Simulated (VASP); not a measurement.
# Li3Sn (Fm-3m) in VASP: single point with r2SCAN

Aim: the single point of Li3Sn with r2SCAN.

Everything below comes from runs of VASP 6.6.1. Logs are shortened: lines on timing, memory, paths and dates and some standing lists are left out, and cuts for length are marked.

### 1 The cell of the first run

Symmetry: Fm-3m, No. 225, cubic system. Conventional cell: a = 6.544 Å, b = 6.544 Å, c = 6.544 Å, α = 90.00°, β = 90.00°, γ = 90.00°. Li (site symmetry -43m) has 10 Li at 2.83 to 3.27 Å and 4 Sn at 2.83 Å within 3.7 Å. Within 3.7 Å of Li (site symmetry m-3m) lie 8 Li at 2.83 Å and 6 Sn at 3.27 Å. Sn (site symmetry m-3m) has 14 Li at 2.83 to 3.27 Å within 3.7 Å.

### 2 Single point, r2SCAN

Contents of POSCAR:

```
Li3Sn
1.0
    0.0000000000      3.2718720800      3.2718720800
    3.2718720800      0.0000000000      3.2718720800
    3.2718720800      3.2718720800      0.0000000000
Li Sn
3 1
Direct
    0.2500000000      0.2500000000      0.2500000000
    0.7500000000      0.7500000000      0.7500000000
    0.5000000000      0.5000000000      0.5000000000
    0.0000000000      0.0000000000      0.0000000000
```

Contents of INCAR.step1:

```
SYSTEM = Li3Sn
PREC     = Accurate       ! precision mode
ENCUT    = 520            ! plane-wave cutoff, eV
ISMEAR   = -1             ! smearing method
SIGMA    = 0.1            ! smearing width, eV
LREAL    = .FALSE.        ! projectors in reciprocal space
LASPH    = .TRUE.         ! aspherical terms in the spheres
NELM     = 100            ! most SCF steps
NBANDS   = 20             ! bands
GGA      = PE             ! functional
ALGO     = Normal         ! electronic algorithm
EDIFF    = 1E-4           ! SCF threshold, eV
LWAVE    = .TRUE.         ! write WAVECAR
LCHARG   = .FALSE.        ! write CHGCAR
```

Contents of INCAR.step2:

```
SYSTEM = Li3Sn
PREC     = Accurate       ! precision mode
ENCUT    = 520            ! plane-wave cutoff, eV
EDIFF    = 1E-6           ! SCF threshold, eV
ISMEAR   = -1             ! smearing method
SIGMA    = 0.1            ! smearing width, eV
LREAL    = .FALSE.        ! projectors in reciprocal space
LASPH    = .TRUE.         ! aspherical terms in the spheres
NELM     = 100            ! most SCF steps
ALGO     = Normal         ! electronic algorithm
ISIF     = 2              ! what is computed and relaxed
LWAVE    = .FALSE.        ! write WAVECAR
LCHARG   = .FALSE.        ! write CHGCAR
METAGGA  = R2SCAN         ! meta-GGA
LMIXTAU  = .TRUE.       
NBANDS   = 20             ! bands
ISTART   = 1
```

Contents of KPOINTS:

```
Automatic mesh
0
G
  7 7 7
  0 0 0
```

Potentials or basis: VASP PAW PBE potentials, release 64 (Li_sv, Sn_d).

Started as:

```
> cat potpaw_PBE.64/Li_sv/POTCAR potpaw_PBE.64/Sn_d/POTCAR > POTCAR
> cp INCAR.step1 INCAR
> mpirun -np 1 vasp_std > vasp.out
> cp INCAR.step2 INCAR
> mpirun -np 1 vasp_std > vasp.out
```

OUTCAR:

```text
SYSTEM = Li3Sn
   PREC = Accurate
   ENCUT = 520
   EDIFF = 1E-6
   ISMEAR = -1
   LREAL = .FALSE.
   LASPH = .TRUE.
   NELM = 100
   ISIF = 2
   METAGGA = R2SCAN
   ISTART = 1

 ion  position               nearest neighbor table
   1  0.250  0.250  0.250-   4 2.83   4 2.83   4 2.83   4 2.83
   2  0.750  0.750  0.750-   4 2.83   4 2.83   4 2.83   4 2.83
   3  0.500  0.500  0.500-
   4  0.000  0.000  0.000-   1 2.83   2 2.83   2 2.83   2 2.83   2 2.83   1 2.83   1 2.83   1 2.83

  LATTYP: Found a face centered cubic cell.
 ALAT       =     6.5437441600

  Lattice vectors:

 A1 = (   0.0000000000,   3.2718720800,   3.2718720800)
 A2 = (   3.2718720800,   0.0000000000,   3.2718720800)
 A3 = (   3.2718720800,   3.2718720800,   0.0000000000)

Analysis of symmetry for initial positions (statically):
=====================================================================
 Subroutine PRICEL returns:
 Original cell was already a primitive cell.

 Routine SETGRP: Setting up the symmetry group for a
 face centered cubic supercell.

 Subroutine GETGRP returns: Found 48 space group operations
 (whereof 48 operations were pure point group operations)
 out of a pool of 48 trial point group operations.

The static configuration has the point symmetry O_h .

Analysis of symmetry for dynamics (positions and initial velocities):
=====================================================================
 Subroutine PRICEL returns:
 Original cell was already a primitive cell.

 Routine SETGRP: Setting up the symmetry group for a
 face centered cubic supercell.

 Subroutine GETGRP returns: Found 48 space group operations
 (whereof 48 operations were pure point group operations)
 out of a pool of 48 trial point group operations.

The dynamic configuration has the point symmetry O_h .

 Subroutine INISYM returns: Found 48 space group operations
 (whereof 48 operations are pure point group operations),
 and found     1 'primitive' translations

----------------------------------------------------------------------------------------

                                     Primitive cell

  volume of cell :      70.0517

  direct lattice vectors                    reciprocal lattice vectors
     0.000000000  3.271872080  3.271872080    -0.152817710  0.152817710  0.152817710
     3.271872080  0.000000000  3.271872080     0.152817710 -0.152817710  0.152817710
     3.271872080  3.271872080  0.000000000     0.152817710  0.152817710 -0.152817710

  length of vectors
     4.627125870  4.627125870  4.627125870     0.264688039  0.264688039  0.264688039

  position of ions in fractional coordinates (direct lattice)
     0.250000000  0.250000000  0.250000000
     0.750000000  0.750000000  0.750000000
     0.500000000  0.500000000  0.500000000
     0.000000000  0.000000000  0.000000000

  ion indices of the primitive-cell ions
   primitive index   ion index
                 1           1
                 2           2
                 3           3
                 4           4

----------------------------------------------------------------------------------------

 KPOINTS: Automatic mesh

Automatic generation of k-mesh.
 Grid dimensions read from file:
 generate k-points for:    7    7    7

 Generating k-lattice:

  Cartesian coordinates                     Fractional coordinates (reciprocal lattice)
    -0.021831101  0.021831101  0.021831101     0.142857143  0.000000000  0.000000000
     0.021831101 -0.021831101  0.021831101     0.000000000  0.142857143  0.000000000
     0.021831101  0.021831101 -0.021831101     0.000000000  0.000000000  0.142857143

  Length of vectors
     0.037812577  0.037812577  0.037812577

  Shift w.r.t. Gamma in fractional coordinates (k-lattice)
     0.000000000  0.000000000  0.000000000

 Subroutine IBZKPT returns following result:
 ===========================================

 Found     20 irreducible k-points:

 Following reciprocal coordinates:
            Coordinates               Weight
  0.000000  0.000000  0.000000      1.000000
  0.142857  0.000000  0.000000      8.000000
  0.285714  0.000000  0.000000      8.000000
  0.428571  0.000000  0.000000      8.000000
  0.142857  0.142857  0.000000      6.000000
  0.285714  0.142857  0.000000     24.000000
[... 12 lines left out ...]
 -0.428571  0.428571  0.142857     24.000000
 -0.285714  0.428571  0.142857     24.000000
   k-points           NKPTS =     20   k-points in BZ     NKDIM =     20   number of bands    NBANDS=     20
   number of dos      NEDOS =    301   number of ions     NIONS =      4
   total plane-waves  NPLWV =  46656
   dimension x,y,z NGX =    36 NGY =   36 NGZ =   36
   dimension x,y,z NGXF=    72 NGYF=   72 NGZF=   72
   ions per type =               3   1
   NGX,Y,Z   is equivalent  to a cutoff of  12.93, 12.93, 12.93 a.u.
   NGXF,Y,Z  is equivalent  to a cutoff of  25.87, 25.87, 25.87 a.u.
 SYSTEM =  Li3Sn
   PREC   = accura    normal or accurate (medium, high low for compatibility)
   ISTART =      1    job   : 0-new  1-cont  2-samecut
   ICHARG =      0    charge: 1-file 2-atom 10-const
   ISPIN  =      1    spin polarized calculation?
   LNONCOLLINEAR =      F non collinear calculations
   LSORBIT =      F    spin-orbit coupling
   LASPH  =      T    aspherical Exc in radial PAW
   ENCUT  =  520.0 eV  38.22 Ry    6.18 a.u.   8.60  8.60  8.60*2*pi/ulx,y,z
   NELM   =    100;   NELMIN=  2; NELMDL=  0     # of ELM steps
   EDIFF  = 0.1E-05   stopping-criterion for ELM
   LREAL  =      F    real-space projection
   EDIFFG = 0.1E-04   stopping-criterion for IOM
   NSW    =      0    number of steps for IOM
   IBRION =     -1    ionic relax: 0-MD 1-quasi-New 2-CG
   NFREE  =      0    steps in history (QN), initial steepest desc. (CG)
   ISIF   =      2    stress and relaxation
   ISYM   =      2    0-nonsym 1-usesym 2-fastsym
   POTIM  = 0.5000    time-step for ionic-motion
   TEBEG  =    0.0;   TEEND  =   0.0 temperature during run
   PSTRESS=    0.0 pullay stress
   NELECT =      23.0000    total number of electrons
   NUPDOWN=      -1.0000    fix difference up-down
   EMIN   =  10.00;   EMAX   =-10.00  energy-range for DOS
   EFERMI =   0.00;   METHOD = LEGACY
   ISMEAR =    -1;   SIGMA  =   0.10  broadening in eV -4-tet -1-fermi 0-gaus
   EFERMI_NEDOS =   21; number of points for ismear=-14 and -15
   IALGO  =     38    algorithm
   IMIX   =      4    mixing-type and parameters
     AMIX     =   0.40;   BMIX     =  1.00
     AMIX_MAG =   1.60;   BMIX_MAG =  1.00
  volume/ion in A,a.u.               =      17.51       118.18
  Fermi-wavevector in a.u.,A,eV,Ry     =   1.129391  2.134240 17.354569  1.275525
  Thomas-Fermi vector in A             =   2.266085
   LORBIT       =      0    0 simple, 1 ext, 2 COOP (PROOUT), +10 PAW based schemes
   METAGGA = R2SCAN    functional components
   LHFCALC =     F    Hartree Fock is set to
   AEXX    =    0.0000 exact exchange contribution
   IVDW    =     0    specifies the selected vdW correction
   LEPSILON=     F    determine dielectric tensor
   LRPA    =     F    only Hartree local field effects (RPA)
 non-spin polarized calculation
  energy-cutoff  :      520.00
  volume of cell :       70.05
 maximum number of plane-waves:      1917
   NGX = 17   NGY = 17   NGZ = 17

 number of electron      22.9999989 magnetization

 Free energy of the ion-electron system (eV)
  ---------------------------------------------------
  ext. energy  EPLUGINS =         0.00000000
  ---------------------------------------------------
  free energy    TOTEN  =       -33.64305069 eV

  energy without entropy =      -33.59352083  energy(sigma->0) =      -33.61828576

 E-fermi :   3.6537     XC(G=0):  -9.4572

 val. band max:        3.5672558869   @ k =   0.2857   0.1429   0.0000
 cond. band min:       3.7349974673   @ k =  -0.4286   0.1429   0.0000
 fundamental gap:      0.1677415804
 Fermi energy:         3.6536808855

 k-point     1 :       0.0000    0.0000    0.0000
  band No.  band energies     occupation
      1     -44.3383      2.00000
      2     -43.6433      2.00000
      3     -43.6340      2.00000
      4     -17.4545      2.00000
      5     -17.4545      2.00000
      6     -17.4545      2.00000
[... 12 lines left out ...]
     19       9.7244      0.00000
     20      11.8569      0.00000

 k-point     2 :       0.1429    0.0000    0.0000
  band No.  band energies     occupation
      1     -44.3381      2.00000
      2     -43.6428      2.00000
      3     -43.6343      2.00000
      4     -17.4535      2.00000
      5     -17.4534      2.00000
      6     -17.4534      2.00000
[... 12 lines left out ...]
     19      10.0598      0.00000
     20      13.3097      0.00000

 k-point     3 :       0.2857    0.0000    0.0000
  band No.  band energies     occupation
      1     -44.3379      2.00000
      2     -43.6416      2.00000
      3     -43.6357      2.00000
      4     -17.4514      2.00000
      5     -17.4514      2.00000
      6     -17.4513      2.00000
[... 12 lines left out ...]
     19      12.2825      0.00000
     20      15.2318      0.00000

 k-point     4 :       0.4286    0.0000    0.0000
  band No.  band energies     occupation
      1     -44.3378      2.00000
      2     -43.6397      2.00000
      3     -43.6376      2.00000
      4     -17.4501      2.00000
      5     -17.4501      2.00000
      6     -17.4495      2.00000
[... 337 lines left out ...]
 k-point    19 :      -0.4286    0.4286    0.1429
  band No.  band energies     occupation
      1     -44.3376      2.00000
      2     -43.6399      2.00000
      3     -43.6375      2.00000
      4     -17.4522      2.00000
      5     -17.4460      2.00000
      6     -17.4441      2.00000
[... 12 lines left out ...]
     19      14.6734      0.00000
     20      14.7102      0.00000

 k-point    20 :      -0.2857    0.4286    0.1429
  band No.  band energies     occupation
      1     -44.3376      2.00000
      2     -43.6389      2.00000
      3     -43.6385      2.00000
      4     -17.4501      2.00000
      5     -17.4477      2.00000
      6     -17.4441      2.00000
[... 12 lines left out ...]
     19      13.9820      0.00000
     20      15.3500      0.00000

------------------------ aborting loop because EDIFF is reached ----------------------------------------

  FORCE on cell =-STRESS in cart. coord.  units (eV):
  Direction    XX          YY          ZZ          XY          YZ          ZX
  --------------------------------------------------------------------------------------
  -------------------------------------------------------------------------------------
  Total       -0.0388725     -0.0388725     -0.0388725      0.0000000      0.0000000      0.0000000
  in kB       -0.8890661     -0.8890661     -0.8890661      0.0000000      0.0000000      0.0000000
  external PRESSURE =      -0.8890661 kB  Pullay stress =       0.0000000 kB

 VOLUME and BASIS-vectors are now :
 -----------------------------------------------------------------------------
  energy-cutoff  :      520.00
  volume of cell :       70.05
      direct lattice vectors                 reciprocal lattice vectors
     0.000000000  3.271872080  3.271872080    -0.152817710  0.152817710  0.152817710
     3.271872080  0.000000000  3.271872080     0.152817710 -0.152817710  0.152817710
     3.271872080  3.271872080  0.000000000     0.152817710  0.152817710 -0.152817710

 POSITION                                       TOTAL-FORCE (eV/Angst)
 -----------------------------------------------------------------------------------
      1.63594      1.63594      1.63594         0.000000      0.000000     -0.000000
      4.90781      4.90781      4.90781        -0.000000     -0.000000      0.000000
      3.27187      3.27187      3.27187        -0.000000      0.000000     -0.000000
      0.00000      0.00000      0.00000        -0.000000      0.000000     -0.000000
 -----------------------------------------------------------------------------------
    total drift:                               -0.000000      0.000000      0.000000

  FREE ENERGIE OF THE ION-ELECTRON SYSTEM (eV)
  ---------------------------------------------------
  free  energy   TOTEN  =       -33.6430506949 eV

  energy  without entropy=      -33.5935208339  energy(sigma->0) =      -33.61828576
```

It took 4.5 min on 1 thread of Intel Xeon 8259CL, shared host; peak memory 0.23 GiB.

Results:

```
Free energy            : -33.6431 eV
Band gap on the k mesh : zero (an odd number of electrons rules out a gap without spin polarisation)
```

Caveat: the cutoff is under 1.25 times the usual one of these potentials, so pressure, stress and relaxed cells hold a basis-set (Pulay) error; the PAW data sets were made with another functional, which shifts forces and pressure a little; spin-orbit coupling is left out, which moves the levels of the heavy elements.

The gap in the log of VASP goes by the Fermi energy; the results here count the filled bands.